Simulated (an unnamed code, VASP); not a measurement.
# K2S in two plane-wave programs, part 2 of 2

One calculation is typed for both programs; each brings its own data sets and cutoff. How far apart do they land? The cell is taken from a series of VASP runs on this material, whose earlier steps may have relaxed, scaled or displaced it; both programs get it as it stands.

VASP 6.6.1 and the unnamed code.

So far: The structure; VASP: elastic constants, LDA.

### Step 3. The unnamed code: elastic constants, LDA

Level of this step: the unnamed code beside VASP: Kohn-Sham DFT, plane waves, LDA (unnamed code).

The unnamed code runs on its default PAW (the set named soft_2) files.

The same cell, functional (in two slightly different forms), mesh and smearing now go to the unnamed code, which takes its cutoff from its data sets.

The input, input.yaml:

```yaml
crystal:
  lattice:
    - [0.0, 3.5994272352, 3.5994272352]
    - [3.5994272352, 0.0, 3.5994272352]
    - [3.5994272352, 3.5994272352, 0.0]
  atoms:
    - { symbol: K, position: [0.75, 0.75, 0.75] }
    - { symbol: K, position: [0.25, 0.25, 0.25] }
    - { symbol: S, position: [0.0, 0.0, 0.0] }
hamiltonian:
  xc: lda
  pseudopotentials: { kind: paw }
kpoints:
  mp_grid: { grid: [6, 6, 6] }
scf:
  occupations: { method: gaussian, width: 0.03 }
elastic:
  mode: relaxed_ion
  stencil: two_point
output:
  forces: true
  stress: true
```

Run with:

```sh
$ dft run input.yaml --threads 4 --pin off --max-ram 9216MiB --backend cpu --events-out ev --progress --plain --runs-dir out
```

Numbers of over 12 decimals in the logs are rounded to 6 here.

The program printed:

```text
Engine: dft, aarch64-unknown-linux-gnu
Pseudopotentials: kind: paw
Pseudopotential: K, paw, valence charge 9, recommended cutoff 420 eV (normal), K.paw
Pseudopotential: S, paw, valence charge 6, recommended cutoff 420 eV (normal), S.paw
Functional definition: SPW92
  exchange = slater_x
  correlation = pw_c
Crystal: 3 atoms, lattice volume = 93.267 Å³
Basis set: ecut = 420 eV, 1837 PW (Γ)
Bands: 16, of which v1, the nominal top of the filled ones, is band 12 counted from 1 (11 counted from 0)
Symmetry: 48 space group operations
Space group: Fm-3m (ITA 225), of the structure as read, at distance tolerance 4.5e-5 Å
k-points: 16 of 216
Non-local potential: K, projectors of the file, l = 0: 3, l = 1: 2, l = 2: 2
Non-local potential: S, projectors of the file, l = 0: 2, l = 1: 2, l = 2: 2
PAW form: soft (Blöchl's): semilocal exchange-correlation on the pseudo side does not see the compensation charge
PAW frozen core: K, regenerated for the run's functional, and the local potential with it (the file was generated under x = pbe(κ = 0.804, μ = 0.219515), c = pbe(β = 0.066725))
PAW frozen core: S, regenerated for the run's functional, and the local potential with it (the file was generated under x = pbe(κ = 0.804, μ = 0.219515), c = pbe(β = 0.066725))
PAW one-centre angular grid: K, 110 points (default); XC on 64 Gauss nodes
PAW one-centre angular grid: S, 110 points (default); XC on 64 Gauss nodes
Initial density: superposition of atomic densities (neutral atoms: chi_scale 0, normalization atom), corrected by the library's trained network
Initial wavefunctions: pseudopotential atomic-orbital guess
Functional: x = slater, c = lda
SCF iter   1: F=—  HF=-3865.454157 eV  |F-HF|=—  |Δ(HF+E_count)|=         —  Δρ=5.47e-3  dr2=2.66e-2  ethr=1.77e-3  ⟨swp⟩=6.3  Hψ=1440  notcnv=0
preconditioner: auto → none  [insulator: Δε(μ)=2.204 eV  Ē_g=13.773 eV  σ=0.030 eV  W_gap=1.00  n_scr=14 (ndim 8)  ℏωp=17.2 eV  f_vac=0.125  D(μ)=0.00/eV (n_scr^D=0)  ε∞_Penn≈2.6]
SCF iter   2: F=—  HF=-3865.444952 eV  |F-HF|=—  |Δ(HF+E_count)|=   9.20e-3  Δρ=2.67e-3  dr2=3.24e-3  ethr=1.11e-4  ⟨swp⟩=2.6  Hψ=564  notcnv=0
SCF iter   3: F=—  HF=-3865.443992 eV  |F-HF|=—  |Δ(HF+E_count)|=   9.60e-4  Δρ=1.16e-3  dr2=8.54e-4  ethr=1.35e-5  ⟨swp⟩=2.0  Hψ=320  notcnv=0
SCF iter   4: F=—  HF=-3865.443747 eV  |F-HF|=—  |Δ(HF+E_count)|=   2.45e-4  Δρ=1.48e-4  dr2=1.57e-5  ethr=3.56e-6  ⟨swp⟩=2.0  Hψ=302  notcnv=0
SCF iter   5: F=—  HF=-3865.443744 eV  |F-HF|=—  |Δ(HF+E_count)|=   2.71e-6  Δρ=1.79e-5  dr2=1.73e-7  ethr=6.56e-8  ⟨swp⟩=2.1  Hψ=328  notcnv=0
SCF iter   6: F=—  HF=-3865.443744 eV  |F-HF|=—  |Δ(HF+E_count)|=   1.60e-7  Δρ=2.10e-6  dr2=5.10e-9  ethr=7.23e-10  ⟨swp⟩=2.0  Hψ=439  notcnv=0
SCF iter   7: F=—  HF=-3865.443744 eV  |F-HF|=—  |Δ(HF+E_count)|=   1.03e-9  Δρ=3.03e-7  dr2=3.71e-11  ethr=2.13e-11  ⟨swp⟩=2.1  Hψ=328  notcnv=0
SCF iter   8: F=—  HF=-3865.443744 eV  |F-HF|=—  |Δ(HF+E_count)|=    0.00e0  Δρ=4.64e-8  dr2=2.38e-12  ethr=1.55e-13 (applied; sched 1.00e-12)  ⟨swp⟩=2.2  Hψ=353  notcnv=0
SCF iter   9: F=-3865.443744 eV  HF=-3865.443744 eV  |F-HF|=0.00e0  |Δ(HF+E_count)|=    0.00e0  Δρ=2.38e-9  dr2=1.84e-15  ethr=1.00e-12  ⟨swp⟩=3.0  Hψ=1042  notcnv=0
SCF 1 converged in 9 iterations: F = -3865.443744 eV  dr2 = 1.84e-15
  greatest PAW one-centre occupation: 0.985 electrons in one spin orbital (limit 2), on the K atom at site 1 (counted from 0), in its partial waves of l = 0
Crystal: 3 atoms, lattice volume = 93.081 Å³
Symmetry: 16 space group operations
k-points: 30 of 216
Initial density: handed on by an earlier stage of this run
Initial wavefunctions: those handed on with the density
iter 1 solved again at ethr=4.85e-8 eV; its pass at ethr=3.10e-3 eV (dr2=1.17e-5 eV) is discarded
SCF iter   1: F=—  HF=-3865.443794 eV  |F-HF|=—  |Δ(HF+E_count)|=         —  Δρ=5.16e-5  dr2=3.47e-6  ethr=4.85e-8  ⟨swp⟩=3.3  Hψ=3294  notcnv=0
preconditioner: auto → none  [insulator: Δε(μ)=2.306 eV  Ē_g=13.840 eV  σ=0.030 eV  W_gap=1.00  n_scr=14 (ndim 8)  ℏωp=17.2 eV  f_vac=0.112  D(μ)=0.00/eV (n_scr^D=0)  ε∞_Penn≈2.5]
SCF iter   2: F=—  HF=-3865.443798 eV  |F-HF|=—  |Δ(HF+E_count)|=   3.75e-6  Δρ=2.63e-5  dr2=7.20e-7  ethr=1.44e-8  ⟨swp⟩=2.0  Hψ=599  notcnv=0
SCF iter   3: F=—  HF=-3865.443796 eV  |F-HF|=—  |Δ(HF+E_count)|=   1.83e-6  Δρ=1.21e-5  dr2=1.93e-7  ethr=3.00e-9  ⟨swp⟩=2.0  Hψ=599  notcnv=0
SCF iter   4: F=—  HF=-3865.443796 eV  |F-HF|=—  |Δ(HF+E_count)|=   5.75e-8  Δρ=1.08e-6  dr2=9.47e-10  ethr=8.03e-10  ⟨swp⟩=2.0  Hψ=576  notcnv=0
SCF iter   5: F=—  HF=-3865.443796 eV  |F-HF|=—  |Δ(HF+E_count)|=  5.77e-10  Δρ=3.29e-7  dr2=4.32e-11  ethr=3.95e-12  ⟨swp⟩=2.7  Hψ=813  notcnv=0
SCF iter   6: F=—  HF=-3865.443796 eV  |F-HF|=—  |Δ(HF+E_count)|=  1.55e-11  Δρ=2.33e-8  dr2=4.93e-13  ethr=1.80e-13 (applied; sched 1.00e-12)  ⟨swp⟩=2.3  Hψ=800  notcnv=0
SCF iter   7: F=-3865.443796 eV  HF=-3865.443796 eV  |F-HF|=9.09e-13  |Δ(HF+E_count)|=  1.82e-12  Δρ=3.88e-9  dr2=1.29e-14  ethr=1.00e-12  ⟨swp⟩=4.0  Hψ=1624  notcnv=0
SCF 2 converged in 7 iterations: F = -3865.443796 eV  dr2 = 1.29e-14
Crystal: 3 atoms, lattice volume = 93.454 Å³
iter 1 solved again at ethr=1.28e-12 eV; its pass at ethr=3.10e-3 eV (dr2=3.06e-10 eV) is discarded
[...]
SCF iter   5: F=—  HF=-3865.443729 eV  |F-HF|=—  |Δ(HF+E_count)|=   7.06e-9  Δρ=1.32e-6  dr2=1.05e-9  ethr=1.82e-10  ⟨swp⟩=2.0  Hψ=856  notcnv=0
SCF iter   6: F=—  HF=-3865.443729 eV  |F-HF|=—  |Δ(HF+E_count)|=  3.14e-11  Δρ=5.69e-7  dr2=6.10e-10  ethr=4.39e-12  ⟨swp⟩=3.0  Hψ=1301  notcnv=0
SCF iter   7: F=—  HF=-3865.443729 eV  |F-HF|=—  |Δ(HF+E_count)|=  1.80e-10  Δρ=6.01e-8  dr2=2.51e-12  ethr=2.54e-12  ⟨swp⟩=2.0  Hψ=915  notcnv=0
SCF iter   8: F=-3865.443729 eV  HF=-3865.443729 eV  |F-HF|=4.55e-13  |Δ(HF+E_count)|=  9.09e-13  Δρ=1.31e-8  dr2=8.84e-14  ethr=1.00e-12  ⟨swp⟩=3.0  Hψ=2919  notcnv=0
SCF 4 converged in 8 iterations: F = -3865.443729 eV  dr2 = 8.84e-14
relax step   1: F+E_penalty+E_count = -3865.44372855 eV  Δ(F+E_penalty+E_count) = +0.000e0 eV  max|allowed force component| = 3.690e-3 eV/Å  Δτ_max = 0.0000 Å  (8 SCF iters, accepted)
[...]
relax step   2: F+E_penalty+E_count = -3865.44373308 eV  Δ(F+E_penalty+E_count) = -4.522e-6 eV  max|allowed force component| = 1.453e-3 eV/Å  Δτ_max = 0.0009 Å  (7 SCF iters, accepted)
[...]
relax step   3: F+E_penalty+E_count = -3865.44373390 eV  Δ(F+E_penalty+E_count) = -8.292e-7 eV  max|allowed force component| = 1.182e-7 eV/Å  Δτ_max = 0.0006 Å  (7 SCF iters, accepted)
[...]
relax step   1: F+E_penalty+E_count = -3865.44372855 eV  Δ(F+E_penalty+E_count) = +0.000e0 eV  max|allowed force component| = 3.690e-3 eV/Å  Δτ_max = 0.0000 Å  (8 SCF iters, accepted)
[...]
relax step   2: F+E_penalty+E_count = -3865.44373390 eV  Δ(F+E_penalty+E_count) = -5.351e-6 eV  max|allowed force component| = 2.693e-7 eV/Å  Δτ_max = 0.0015 Å  (7 SCF iters, accepted)
iter 1 solved again at ethr=1.00e-12 eV; its pass at ethr=3.10e-3 eV (dr2=8.29e-14 eV) is discarded
SCF iter   1: F=—  HF=-3865.443734 eV  |F-HF|=—  |Δ(HF+E_count)|=         —  Δρ=1.07e-8  dr2=8.78e-14  ethr=1.00e-12  ⟨swp⟩=1.0  Hψ=4050  notcnv=0
SCF iter   2: F=-3865.443734 eV  HF=-3865.443734 eV  |F-HF|=9.09e-13  |Δ(HF+E_count)|=  9.09e-13  Δρ=3.90e-9  dr2=9.88e-15  ethr=1.00e-12  ⟨swp⟩=4.0  Hψ=2533  notcnv=0
SCF 10 converged in 2 iterations: F = -3865.443734 eV  dr2 = 9.88e-15
SCF converged after 9 iterations
Free energy (F): -3865.443744 eV
Harris-Foulkes:  -3865.443744 eV  (|F-HF|=0.00e0)
Internal energy: -3865.443744 eV  (E = F + TS)
E sigma→0 (E₀):  -3865.443744 eV
Fermi energy:    4.032219 eV
--- Per-component energies (eV) ---
  E_band       = -215.538408
  E_kinetic    = 616.262001
  E_local      = -1325.636097  (includes V_loc(G=0)·N_el)
  E_nonlocal   = 60.418565
  E_hartree    = 458.201199
  E_xc         = -363.338422
  E_vxc        = -416.288073  (∫ρ·V_xc dr)
  E_paw        = -2054.292449  (= ΣΔE_a)
  E_vpaw       = -66.697196  (= ΣTr[D̂ρ^β])
  E_aug_tail   = -0.000005  (compensation charges beyond the density's cutoff)
  E_ewald      = -1257.726733
  E_core_change = 0.668197  (= ΣΔE_core)
  E_smearing   = -0.000000  (= −TS)
  E_closure    = -0.000000  (closes the sum)
  Σ components = -3865.443744   (vs F -3865.443744, Δ=0.00e0)
--- Forces (eV/Å), atoms counted from 1 ---
  atom   1  K     -0.00000000     0.00000000    -0.00000000
  atom   2  K      0.00000000     0.00000000     0.00000000
  atom   3  S     -0.00000000     0.00000000    -0.00000000
  max |Σ_I F_I| component: 2.78e-17 eV/Å
--- Stress (GPa, compression-positive) ---
       -0.083066       0.000000      -0.000000
       -0.000000      -0.083066      -0.000000
        0.000000      -0.000000      -0.083066
  P = ⅓ Tr σ = -0.0831 GPa (-0.831 kbar)
--- Band table (eV; the first three rows and the last of 16) ---
  k-point 0: bands = [... 8 lower, -6.7749, 2.5796, 2.5796, 2.5796, 5.1833, 8.1431, 8.1431, 10.4415]
  k-point 1: bands = [... 8 lower, -6.6921, 2.3908, 2.6254, 2.6254, 5.7863, 8.2061, 8.2061, 9.8228]
  k-point 2: bands = [... 8 lower, -6.5425, 2.2044, 2.7185, 2.7185, 6.8453, 8.4221, 8.4221, 8.8611]
  k-point 15: bands = [... 8 lower, -6.4147, 2.2030, 2.6484, 2.8688, 6.3202, 8.3222, 8.9842, 9.7916]
--- Elastic constants: 2 strain directions × 2 members + reference (group order 48) ---
  dense FFT box of the reference and of every strained cell: 36×36×36
  strains applied: 11, 23; error gains: componentwise 1.00 (the most a stress slope's error grows in a printed constant), spectral 1.73 (1 for all six strains in a standard setting)
  C = ∂σ_k/∂η_j (tension-positive GPa; Voigt order 11 22 33 23 13 12):
        39.313     15.107     15.107     -0.000     -0.000      0.000
        15.107     39.313     15.107     -0.000     -0.000     -0.000
        15.107     15.107     39.313     -0.000     -0.000      0.000
         0.000      0.000     -0.000      9.759     -0.000     -0.000
         0.000     -0.000      0.000      0.000      9.759      0.000
        -0.000      0.000     -0.000     -0.000     -0.000      9.759
  reference stress σ⁰ (GPa):      0.083      0.083      0.083      0.000      0.000      0.000
  C* (energy form; C + prestress term) asymmetry max|C*_kj − C*_jk| = 3.553e-15 GPa — a small one proves nothing (zero by symmetry where the batch's group is 432, −43m or m−3m); a large one is finite-difference/SCF noise where every solve meets its electron count
  moduli (Voigt/Reuss/Hill, GPa): K = 23.18/23.18/23.18   G = 10.70/10.58/10.64   E = 27.68   ν = 0.301
  mechanically stable: yes (min eigenvalue of sym C = 9.76 GPa)
  strain η (Voigt 11):  stress-route row diagonal C_11 = 39.31 GPa, energy-path curvature d²(F+E_count+ΔE)/dδ²/Ω₀ = 39.30 GPa
         δ    σ_11 (GPa)             F (eV)   n_scf  n_hpsi   n_pw
    -2.000e-3       0.0043       -3865.4437959       7    8827   1848   relax 0 steps, max|allowed force component| 5.55e-17 eV/Å
     2.000e-3       0.1616       -3865.4436037       4    6965   1853   relax 0 steps, max|allowed force component| 5.55e-17 eV/Å
  strain η (Voigt 23):  stress-route row diagonal C_44 = 9.76 GPa, energy-path curvature d²(F+E_count+ΔE)/dδ²/Ω₀ = 9.71 GPa
         δ    σ_23 (GPa)             F (eV)   n_scf  n_hpsi   n_pw
    -2.000e-3      -0.0195       -3865.4437339       2    7360   1853   relax 3 steps, max|allowed force component| 1.18e-7 eV/Å
     2.000e-3       0.0195       -3865.4437339       2    7365   1853   relax 2 steps, max|allowed force component| 2.69e-7 eV/Å
```

Elapsed: 5.9 s, on 4 threads of Arm Neoverse V2, shared host; peak memory 0.39 GiB; 22 s of CPU time.

### Step 4. Comparison

Known differences besides the potentials themselves: the two LDA forms differ slightly; the cutoff is 420 eV in the unnamed code and 700 eV in VASP; VASP's log shows a relativistic correction to its local exchange, the unnamed code's none. Total energies have different zeros and are not compared.

Both answers:

| quantity | unnamed code | VASP | difference |
| --- | --- | --- | --- |
| C11 (GPa) | 39.3 | 39.7 | -0.88 % |
| C22 (GPa) | 39.3 | 39.7 | -0.88 % |
| C33 (GPa) | 39.3 | 39.7 | -0.88 % |
| C12 (GPa) | 15.1 | 15.6 | -3.27 % |
| C13 (GPa) | 15.1 | 15.6 | -3.27 % |
| C23 (GPa) | 15.1 | 15.6 | -3.27 % |
| C44 (GPa) | 9.8 | 9.7 | +0.41 % |
| C55 (GPa) | 9.8 | 9.7 | +0.41 % |
| C66 (GPa) | 9.8 | 9.7 | +0.41 % |

### Step 5. The unnamed code: zone-centre phonons, LDA

Second derivatives magnify differences that forces hide, and they need a tight electronic threshold.

The cell is taken from a series of VASP runs on this material, whose earlier steps may have relaxed, scaled or displaced it; both programs get it as it stands.

input.yaml, the sections that differ from step 3:

```yaml
kpoints:
  mp_grid: { grid: [10, 10, 10] }
scf:
  occupations: { method: fixed }
phonons:
  method: dfpt
  qpoints: [[0, 0, 0]]
  dielectric: true
  rigid_motions: translations
# crystal, hamiltonian: as in step 3
# elastic: removed
# output: removed
```

The program printed:

```text
[...]
Crystal: 3 atoms, lattice volume = 93.267 Å³
Basis set: ecut = 420 eV, 1837 PW (Γ), exchange–correlation on 72×72×72 points (8 copies of the dense FFT grid, shifted against one another)
Bands: 16, of which v1, the nominal top of the filled ones, is band 12 counted from 1 (11 counted from 0)
Symmetry: 48 space group operations
k-points: 171 of 1000 (irreducible under 4 space group operations, time reversal used)
[...]
ω (cm⁻¹)  modes    IR ((D/Å)²/amu)
        133.04      3             0.0000
        180.25      2             7.3102
        241.47      1             3.6551
--- Phonons (arbitrary-q DFPT): 1 explicit q-point ---
  q = [0, 0, 0] (of the zone-centre solve; hermiticity 9.82e-7, symmetrization 2.66e-8): -0.00 0.00 0.00 133.04 133.04 133.04 180.25 180.25 180.25
  sum rule: each row above includes the acoustic sum rule's correction from the zone centre's row sums; it moved no ω² by more than (1.69 cm⁻¹)²
[key lines of the parts left out:]
SCF converged after 7 iterations
Free energy (F): -3865.443754 eV
Fermi energy:    2.880416 eV
```

Elapsed: 36 s, on 4 threads; peak memory 1.2 GiB; 2.3 min of CPU time.

### Step 6. VASP: zone-centre phonons, LDA

The same cell, functional (in two slightly different forms) and mesh now go to VASP, with its own data sets and cutoff.

The input, INCAR:

```
SYSTEM = K2S
PREC = Accurate
ENCUT = 500
EDIFF = 1E-08
NELM = 100
ISMEAR = 0
SIGMA = 0.03
LREAL = .FALSE.
ALGO = Normal
GGA = CA
NBANDS = 18
LORBIT = 11
LWAVE = .FALSE.
LCHARG = .FALSE.
KPAR = 4
IBRION = 8
LEPSILON = .TRUE.
LPEAD = .TRUE.
ISIF = 2
```

The input, POSCAR:

```
K2S
1.0
    0.0000000000      3.5994272352      3.5994272352
    3.5994272352      0.0000000000      3.5994272352
    3.5994272352      3.5994272352      0.0000000000
K S
2 1
Direct
    0.7500000000      0.7500000000      0.7500000000
    0.2500000000      0.2500000000      0.2500000000
    0.0000000000      0.0000000000      0.0000000000
```

The input, KPOINTS:

```
Automatic mesh
0
Gamma
10 10 10
0 0 0
```

The projector-augmented-wave data sets are K_sv and S (LDA family, release 64).

Run with:

```sh
$ mpirun -np 4 vasp_std
```

The program printed:

```text
[... set-up lines as in an earlier step ...]
 entering main loop
       N       E                     dE             d eps       ncg     rms          rms(c)
DAV:   1     0.159983069015E+03    0.15998E+03   -0.10770E+04  1692   0.113E+03
DAV:   2     0.305235512449E+01   -0.15693E+03   -0.15183E+03  1814   0.336E+02
DAV:   3    -0.113802783187E+02   -0.14433E+02   -0.14380E+02  2990   0.766E+01
DAV:   4    -0.117859032429E+02   -0.40562E+00   -0.40537E+00  2462   0.121E+01
[...]
DAV:  15    -0.104068731114E+02    0.18587E-06   -0.72757E-07  1972   0.283E-03    0.608E-03
DAV:  16    -0.104068731001E+02    0.11388E-07   -0.13623E-07  2544   0.182E-03    0.445E-04
DAV:  17    -0.104068731007E+02   -0.60913E-09   -0.56721E-09  1352   0.392E-04
   1 F= -.10406873E+02 E0= -.10406873E+02  d E =-.188285E-20
 Linear response reoptimize wavefunctions to high precision
DAV:   1    -0.104068731008E+02   -0.17394E-09   -0.17422E-09  1718   0.206E-04
DAV:   2    -0.104068731008E+02    0.40927E-11   -0.86992E-11  1116   0.645E-05
 Linear response to external field (no local field effect), progress :
[...]
RMM:  17    -0.312627347036E+00    0.94061E-08    0.37042E-08 14877   0.106E-04    0.131E-05
 first order change of Fermi-energy   0.63231E-06
 force on displaced ion       1 direction 1 :  -1.983   0.000   0.000
 Born effective charge ion    1 direction 1 :   0.950   0.000   0.000
 Linear response progress:
  Degree of freedom:   2/  2
       N       E                     dE             d eps       ncg     rms          rms(c)
RMM:   1    -0.115210617364E+00   -0.11521E+00   -0.99748E-03  7902   0.131E+00
RMM:   2    -0.111590377422E+00    0.36202E-02   -0.50555E-03  6585   0.325E-01    0.134E-01
RMM:   3    -0.111977437761E+00   -0.38706E-03   -0.50023E-04  6879   0.100E-01    0.731E-02
RMM:   4    -0.112449967941E+00   -0.47253E-03   -0.28148E-04  6575   0.654E-02    0.223E-02
[...]
RMM:  13    -0.112381709177E+00    0.29625E-07   -0.16604E-07  9152   0.806E-05    0.106E-05
RMM:  14    -0.112381721437E+00   -0.12260E-07    0.69553E-08  9349   0.662E-05    0.839E-06
RMM:  15    -0.112381725942E+00   -0.45050E-08   -0.37867E-08  8757   0.600E-05    0.420E-06
 first order change of Fermi-energy   0.87669E-02
 force on displaced ion       3 direction 1 :  -2.779   0.000   0.000
 Born effective charge ion    3 direction 1 :  -1.900   0.000   0.000
 Born effective charges drift removed
 Linear response finished
```

Hardware: 4 MPI ranks of Intel Xeon 6975P-C (Granite Rapids), shared host.

OUTCAR, selected parts (step 6):

```text
  Total       -0.0022684     -0.0022684     -0.0022684      0.0000000      0.0000000      0.0000000
  in kB       -0.0389666     -0.0389666     -0.0389666      0.0000000      0.0000000      0.0000000
  external PRESSURE =      -0.0389666 kB  Pullay stress =       0.0000000 kB

 POSITION                                       TOTAL-FORCE (eV/Angst)
 -----------------------------------------------------------------------------------
      5.39914      5.39914      5.39914        -0.000000      0.000000     -0.000000
      1.79971      1.79971      1.79971         0.000000      0.000000      0.000000
      0.00000      0.00000      0.00000        -0.000000     -0.000000     -0.000000
 -----------------------------------------------------------------------------------
    total drift:                               -0.000000     -0.000000      0.000000

 MACROSCOPIC STATIC DIELECTRIC TENSOR (including local field effects in DFT)
 ------------------------------------------------------
           3.240110    -0.000000     0.000000
          -0.000000     3.240110     0.000000
           0.000000     0.000000     3.240110
 ------------------------------------------------------

 MACROSCOPIC STATIC DIELECTRIC TENSOR IONIC CONTRIBUTION
 ------------------------------------------------------
           2.522563    -0.000000     0.000000
          -0.000000     2.522563     0.000000
           0.000000     0.000000     2.522563
 ------------------------------------------------------

[... 2 further parts left out ...]
```

The gap is read on the k-mesh alone, so it is an upper bound where the band edges lie off the mesh. Energies printed during the response cycles are not total energies of the cell.

### Step 7. Side by side

What differs besides the data sets and the points named for the pairs above, as far as they apply: the cutoff is 420 eV in the unnamed code and 500 eV in VASP. Total energies have different zeros and are not compared.

Both answers:

| quantity | unnamed code | VASP | difference |
| --- | --- | --- | --- |
| ε∞ xx | 3.24 | 3.24 | -0.09 % |
| ε∞ yy | 3.24 | 3.24 | -0.09 % |
| ε∞ zz | 3.24 | 3.24 | -0.09 % |
| Born charge of K1 (mean of the diagonal) (e) | 0.95 | 0.95 | 0.00 |
| Born charge of S3 (mean of the diagonal) (e) | -1.90 | -1.90 | 0.00 |
| optical mode 1 to 3 (cm⁻¹) | 133.0 | 133.9 | -0.68 % |
| optical mode 4 to 6 (cm⁻¹) | 180.2 | 182.2 | -1.09 % |

Modes are paired by rising frequency and degeneracy, not by their patterns, so a pair may still set unlike modes beside each other.

### Step 8. Results

```json
{
  "difference in C12 (elastic constants, LDA)": "-3.3 %",
  "r.m.s. difference of the optical zone-centre modes, each program's sorted by frequency (zone-centre phonons, LDA)": "1.5 cm⁻¹",
  "difference in optical mode 4 to 6 (zone-centre phonons, LDA)": "-1.1 %"
}
```

The difference in C12 is -3.3 % (elastic constants, LDA), within the 5 % picked in this series as the mark of a large difference. Among the rows given in per cent, the largest difference of the zone-centre phonons, LDA pair is in optical mode 4 to 6, -1.1 %. Such differences can come from data sets, numerical settings and the points named under the comparisons, not from the functional's error against experiment.

[Lines on the potential files, build, host, timing and source positions are cut from VASP's logs without a mark.]

[Logs are printed without paths, hosts, clocks, repeated set-up lines and the standing remarks that a program may print on its own settings, such as how far it seeks lower states.]

[Hosts, paths, dates, database ids (printed as entryN), source tags and the programs' standing remarks are cut or masked in the printed files.]
